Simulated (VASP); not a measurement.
# InPt3 (Yixunite) (Pm-3m) in VASP: further runs, part 2 of 2

VASP 6.6.1.

### 3 Single point, r2SCAN

This run uses another cell than the first one, of 16.19 Å³/atom, 1.020 times its volume.

Input file POSCAR:

```
InPt3
1.0
    4.0155858189      0.0000000000      0.0000000000
    0.0000000000      4.0155858189      0.0000000000
    0.0000000000      0.0000000000      4.0155858189
In Pt
1 3
Direct
    0.0000000000      0.0000000000      0.0000000000
    0.5000000000      0.5000000000      0.0000000000
    0.0000000000      0.5000000000      0.5000000000
    0.5000000000      0.0000000000      0.5000000000
```

Input file INCAR.step1:

```
ALGO     = Normal         # electronic algorithm
EDIFF    = 1E-4           # SCF threshold, eV
ENCUT    = 520            # plane-wave cutoff, eV
GGA      = PE             # functional
ISMEAR   = -1             # smearing method
LASPH    = T              # aspherical terms in the spheres
LCHARG   = F              # write CHGCAR
LREAL    = F              # projectors in reciprocal space
LWAVE    = T              # write WAVECAR
NBANDS   = 30             # bands
NELM     = 100            # most SCF steps
PREC     = Accurate       # precision mode
SIGMA    = 0.1            # smearing width, eV
```

Input file INCAR.step2:

```
ALGO     = Normal         # electronic algorithm
EDIFF    = 1E-6           # SCF threshold, eV
ENCUT    = 520            # plane-wave cutoff, eV
ISIF     = 2              # what is computed and relaxed
ISMEAR   = -1             # smearing method
ISTART   = 1            
LASPH    = T              # aspherical terms in the spheres
LCHARG   = F              # write CHGCAR
LMIXTAU  = T            
LREAL    = F              # projectors in reciprocal space
LWAVE    = F              # write WAVECAR
METAGGA  = R2SCAN         # meta-GGA
NBANDS   = 30             # bands
NELM     = 100            # most SCF steps
PREC     = Accurate       # precision mode
SIGMA    = 0.1            # smearing width, eV
```

Input file KPOINTS:

```
k-points
0
Gamma
  8 8 8
```

Potentials or basis: VASP PAW PBE potentials, release 64 (In_d, Pt).

On the command line:

```sh
$ cat potpaw_PBE.64/In_d/POTCAR potpaw_PBE.64/Pt/POTCAR > POTCAR
$ cp INCAR.step1 INCAR
$ mpirun -np 1 vasp_std > vasp.out
$ cp INCAR.step2 INCAR
$ mpirun -np 1 vasp_std > vasp.out
```

Wall time 94 s (1 thread of Intel Xeon 6975P-C (Granite Rapids), shared host); peak memory 0.2 GiB.

It converged, with:

```yaml
Free_energy: -178.8428 eV
Pressure: 0.7 GPa
```

Levels at points of the mesh, in eV from the Fermi level:
| k point | band 18 | band 19 | band 20 | band 21 | band 22 | band 23 | band 24 | band 25 | band 26 | band 27 |
| --- | --- | --- | --- | --- | --- | --- | --- | --- | --- | --- |
| (0.00, 0.00, 0.00) | -0.06 | 0.43 | 0.43 | 0.43 | 0.50 | 0.50 | 0.50 | 5.98 | 7.26 | 7.26 |
| (0.50, 0.00, 0.00) | -2.08 | -2.08 | -1.99 | -0.86 | 0.50 | 4.35 | 6.08 | 6.08 | 6.51 | 6.51 |
| (0.50, 0.50, 0.00) | -2.45 | -1.92 | -1.71 | -1.56 | -0.53 | 1.53 | 1.53 | 7.61 | 9.44 | 9.44 |
| (0.50, 0.50, 0.50) | -1.89 | -1.63 | -1.63 | -0.14 | 0.04 | 0.04 | 0.04 | 3.38 | 4.38 | 4.38 |

Caveat: the PAW data sets were made with another functional, which shifts forces and pressure a little; spin-orbit coupling is left out, which moves the levels of the heavy elements.

### 4 Single point, r2SCAN

This run uses another cell than the first one, of 16.19 Å³/atom, 1.020 times its volume.

Input file POSCAR:

```
InPt3
1.0
    4.0155858200      0.0000000000      0.0000000000
    0.0000000000      4.0155858200      0.0000000000
    0.0000000000      0.0000000000      4.0155858200
In Pt
1 3
Direct
    0.0000000000      0.0000000000      0.0000000000
    0.5000000000      0.5000000000      0.0000000000
    0.0000000000      0.5000000000      0.5000000000
    0.5000000000      0.0000000000      0.5000000000
```

Input file INCAR.step1:

```
SYSTEM = InPt3
  PREC = Accurate
  ENCUT = 520
  ISMEAR = -1
  SIGMA = 0.1
  LREAL = .False.
  LASPH = .True.
  NELM = 60
  NBANDS = 30
  GGA = PE
  ALGO = Normal
  EDIFF = 1E-4
  LWAVE = .True.
  LCHARG = .False.
```

Input file INCAR.step2:

```
SYSTEM = InPt3
  PREC = Accurate
  ENCUT = 520
  EDIFF = 1E-6
  ISMEAR = -1
  SIGMA = 0.1
  LREAL = .False.
  LASPH = .True.
  NELM = 60
  ALGO = Normal
  ISIF = 2
  LWAVE = .False.
  LCHARG = .False.
  METAGGA = R2SCAN
  LMIXTAU = .True.
  NBANDS = 30
  ISTART = 1
```

Input file KPOINTS:

```
Automatic mesh
0
Gamma
  8 8 8
  0 0 0
```

On the command line:

```sh
$ cat potpaw_PBE.64/In_d/POTCAR potpaw_PBE.64/Pt/POTCAR > POTCAR
$ cp INCAR.step1 INCAR
$ mpirun -np 1 vasp_std > vasp.out
$ cp INCAR.step2 INCAR
$ mpirun -np 1 vasp_std > vasp.out
```

Wall time 92 s (1 thread of Intel Xeon 6975P-C (Granite Rapids), shared host); peak memory 0.2 GiB.

Results (log left out):

| Quantity | Value |
| --- | --- |
| Free energy | -178.8428 eV |
| Pressure | 0.7 GPa |

Levels at points of the mesh, in eV from the Fermi level:
| k point | band 19 | band 20 | band 21 | band 22 | band 23 | band 24 | band 25 | band 26 |
| --- | --- | --- | --- | --- | --- | --- | --- | --- |
| (0.00, 0.00, 0.00) | 0.43 | 0.43 | 0.43 | 0.50 | 0.50 | 0.50 | 5.98 | 7.26 |
| (0.50, 0.00, 0.00) | -2.08 | -1.99 | -0.86 | 0.50 | 4.35 | 6.08 | 6.08 | 6.51 |
| (0.50, 0.50, 0.00) | -1.92 | -1.71 | -1.56 | -0.53 | 1.53 | 1.53 | 7.61 | 9.44 |
| (0.50, 0.50, 0.50) | -1.63 | -1.63 | -0.14 | 0.04 | 0.04 | 0.04 | 3.38 | 4.38 |

Caveat: the PAW data sets were made with another functional, which shifts forces and pressure a little; spin-orbit coupling is left out, which moves the levels of the heavy elements.

### 5 Single point, r2SCAN

This run uses another cell than the first one, of 16.51 Å³/atom, 1.041 times its volume.

Input file POSCAR:

```
InPt3
1.0
    4.0421798800      0.0000000000      0.0000000000
    0.0000000000      4.0421798800      0.0000000000
    0.0000000000      0.0000000000      4.0421798800
In Pt
1 3
Direct
    0.0000000000      0.0000000000      0.0000000000
    0.5000000000      0.5000000000      0.0000000000
    0.0000000000      0.5000000000      0.5000000000
    0.5000000000      0.0000000000      0.5000000000
```

Input file INCAR.step1:

```
SYSTEM = InPt3
  PREC = Accurate
  ENCUT = 520
  ISMEAR = -1
  SIGMA = 0.1
  LREAL = .FALSE.
  LASPH = .TRUE.
  NELM = 80
  NBANDS = 30
  GGA = PE
  ALGO = Normal
  EDIFF = 1E-4
  LWAVE = .TRUE.
  LCHARG = .FALSE.
```

Input file INCAR.step2:

```
SYSTEM = InPt3
  PREC = Accurate
  ENCUT = 520
  EDIFF = 1E-7
  ISMEAR = -1
  SIGMA = 0.1
  LREAL = .FALSE.
  LASPH = .TRUE.
  NELM = 80
  ALGO = Normal
  ISIF = 2
  LWAVE = .FALSE.
  LCHARG = .FALSE.
  METAGGA = R2SCAN
  LMIXTAU = .TRUE.
  NBANDS = 30
  ISTART = 1
```

Input file KPOINTS:

```
Automatic mesh
0
G
  8 8 8
  0 0 0
```

On the command line:

```sh
$ cat potpaw_PBE.64/In_d/POTCAR potpaw_PBE.64/Pt/POTCAR > POTCAR
$ cp INCAR.step1 INCAR
$ mpirun -np 1 vasp_std > vasp.out
$ cp INCAR.step2 INCAR
$ mpirun -np 1 vasp_std > vasp.out
```

Wall time 1.7 min (1 thread of Intel Xeon 6975P-C (Granite Rapids), shared host); peak memory 0.2 GiB.

It converged, with:

| Quantity | Value |
| --- | --- |
| Free energy | -178.8315 eV |
| Pressure | -3.5 GPa |

Levels at points of the mesh, in eV from the Fermi level:
```csv
k point,band 19,band 20,band 21,band 22,band 23,band 24,band 25,band 26
"(0.00, 0.00, 0.00)",0.48,0.48,0.48,0.48,0.48,0.48,5.78,7.08
"(0.50, 0.00, 0.00)",-2.01,-1.93,-0.84,0.48,4.24,5.99,5.99,6.44
"(0.50, 0.50, 0.00)",-1.88,-1.65,-1.51,-0.52,1.48,1.48,7.50,9.29
"(0.50, 0.50, 0.50)",-1.59,-1.59,-0.06,0.03,0.03,0.03,3.25,4.26
```

Caveat: the PAW data sets were made with another functional, which shifts forces and pressure a little; spin-orbit coupling is left out, which moves the levels of the heavy elements.

### 6 Single point, r2SCAN

This run uses another cell than the first one, of 16.84 Å³/atom, 1.061 times its volume.

Input file POSCAR:

```
InPt3
1.0
    4.0684285300      0.0000000000      0.0000000000
    0.0000000000      4.0684285300      0.0000000000
    0.0000000000      0.0000000000      4.0684285300
In Pt
1 3
Direct
    0.0000000000      0.0000000000      0.0000000000
    0.5000000000      0.5000000000      0.0000000000
    0.0000000000      0.5000000000      0.5000000000
    0.5000000000      0.0000000000      0.5000000000
```

Input file INCAR.step1:

```
SYSTEM = InPt3
PREC = Accurate
ENCUT = 520
ISMEAR = -1
SIGMA = 0.1
LREAL = .FALSE.
LASPH = .TRUE.
NELM = 80
NBANDS = 30
GGA = PE
ALGO = Normal
EDIFF = 1E-4
LWAVE = .TRUE.
LCHARG = .FALSE.
```

Input file INCAR.step2:

```
SYSTEM = InPt3
PREC = Accurate
ENCUT = 520
EDIFF = 1E-6
ISMEAR = -1
SIGMA = 0.1
LREAL = .FALSE.
LASPH = .TRUE.
NELM = 80
ALGO = Normal
ISIF = 2
LWAVE = .FALSE.
LCHARG = .FALSE.
METAGGA = R2SCAN
LMIXTAU = .TRUE.
NBANDS = 30
ISTART = 1
```

KPOINTS is that of step 5.

Potentials or basis: VASP PAW PBE potentials, release 64 (In_d, Pt).

On the command line:

```sh
$ cat potpaw_PBE.64/In_d/POTCAR potpaw_PBE.64/Pt/POTCAR > POTCAR
$ cp INCAR.step1 INCAR
$ mpirun -np 1 vasp_std > vasp.out
$ cp INCAR.step2 INCAR
$ mpirun -np 1 vasp_std > vasp.out
```

It took 92 s on 1 thread of Intel Xeon 6975P-C (Granite Rapids), shared host; peak memory 0.21 GiB.

Results (log left out):

* Free energy: -178.7885 eV
* Pressure: -7.2 GPa

Levels at points of the mesh, in eV from the Fermi level:
| k point | band 19 | band 20 | band 21 | band 22 | band 23 | band 24 | band 25 | band 26 |
| --- | --- | --- | --- | --- | --- | --- | --- | --- |
| (0.00, 0.00, 0.00) | 0.46 | 0.46 | 0.46 | 0.53 | 0.53 | 0.53 | 5.59 | 6.92 |
| (0.50, 0.00, 0.00) | -1.95 | -1.87 | -0.82 | 0.46 | 4.13 | 5.91 | 5.91 | 6.37 |
| (0.50, 0.50, 0.00) | -1.84 | -1.61 | -1.47 | -0.51 | 1.44 | 1.44 | 7.40 | 9.14 |
| (0.50, 0.50, 0.50) | -1.55 | -1.55 | 0.01 | 0.03 | 0.03 | 0.03 | 3.12 | 4.14 |

Caveat: the PAW data sets were made with another functional, which shifts forces and pressure a little; spin-orbit coupling is left out, which moves the levels of the heavy elements.

### 7 Overview

```tsv
cell	gap on the mesh (eV)	pressure (GPa)
a = 3.989 Å, 4 atoms	none	5.4
a = 4.016 Å, 4 atoms	none	0.7
a = 4.042 Å, 4 atoms	none	-3.5
a = 4.068 Å, 4 atoms	none	-7.2
```

Alike in all rows: task single point; level r2SCAN; potentials or basis VASP PAW PBE potentials, release 64 (In_d, Pt); no spin polarisation; k mesh 8 × 8 × 8; cutoff (eV) 520; smearing fermi-dirac 0.1 eV.

Caveats: the PAW data sets were made with another functional, which shifts forces and pressure a little; spin-orbit coupling is left out, which moves the levels of the heavy elements.

Total energies depend on the potentials used, so only differences within one code and one set of settings carry meaning.
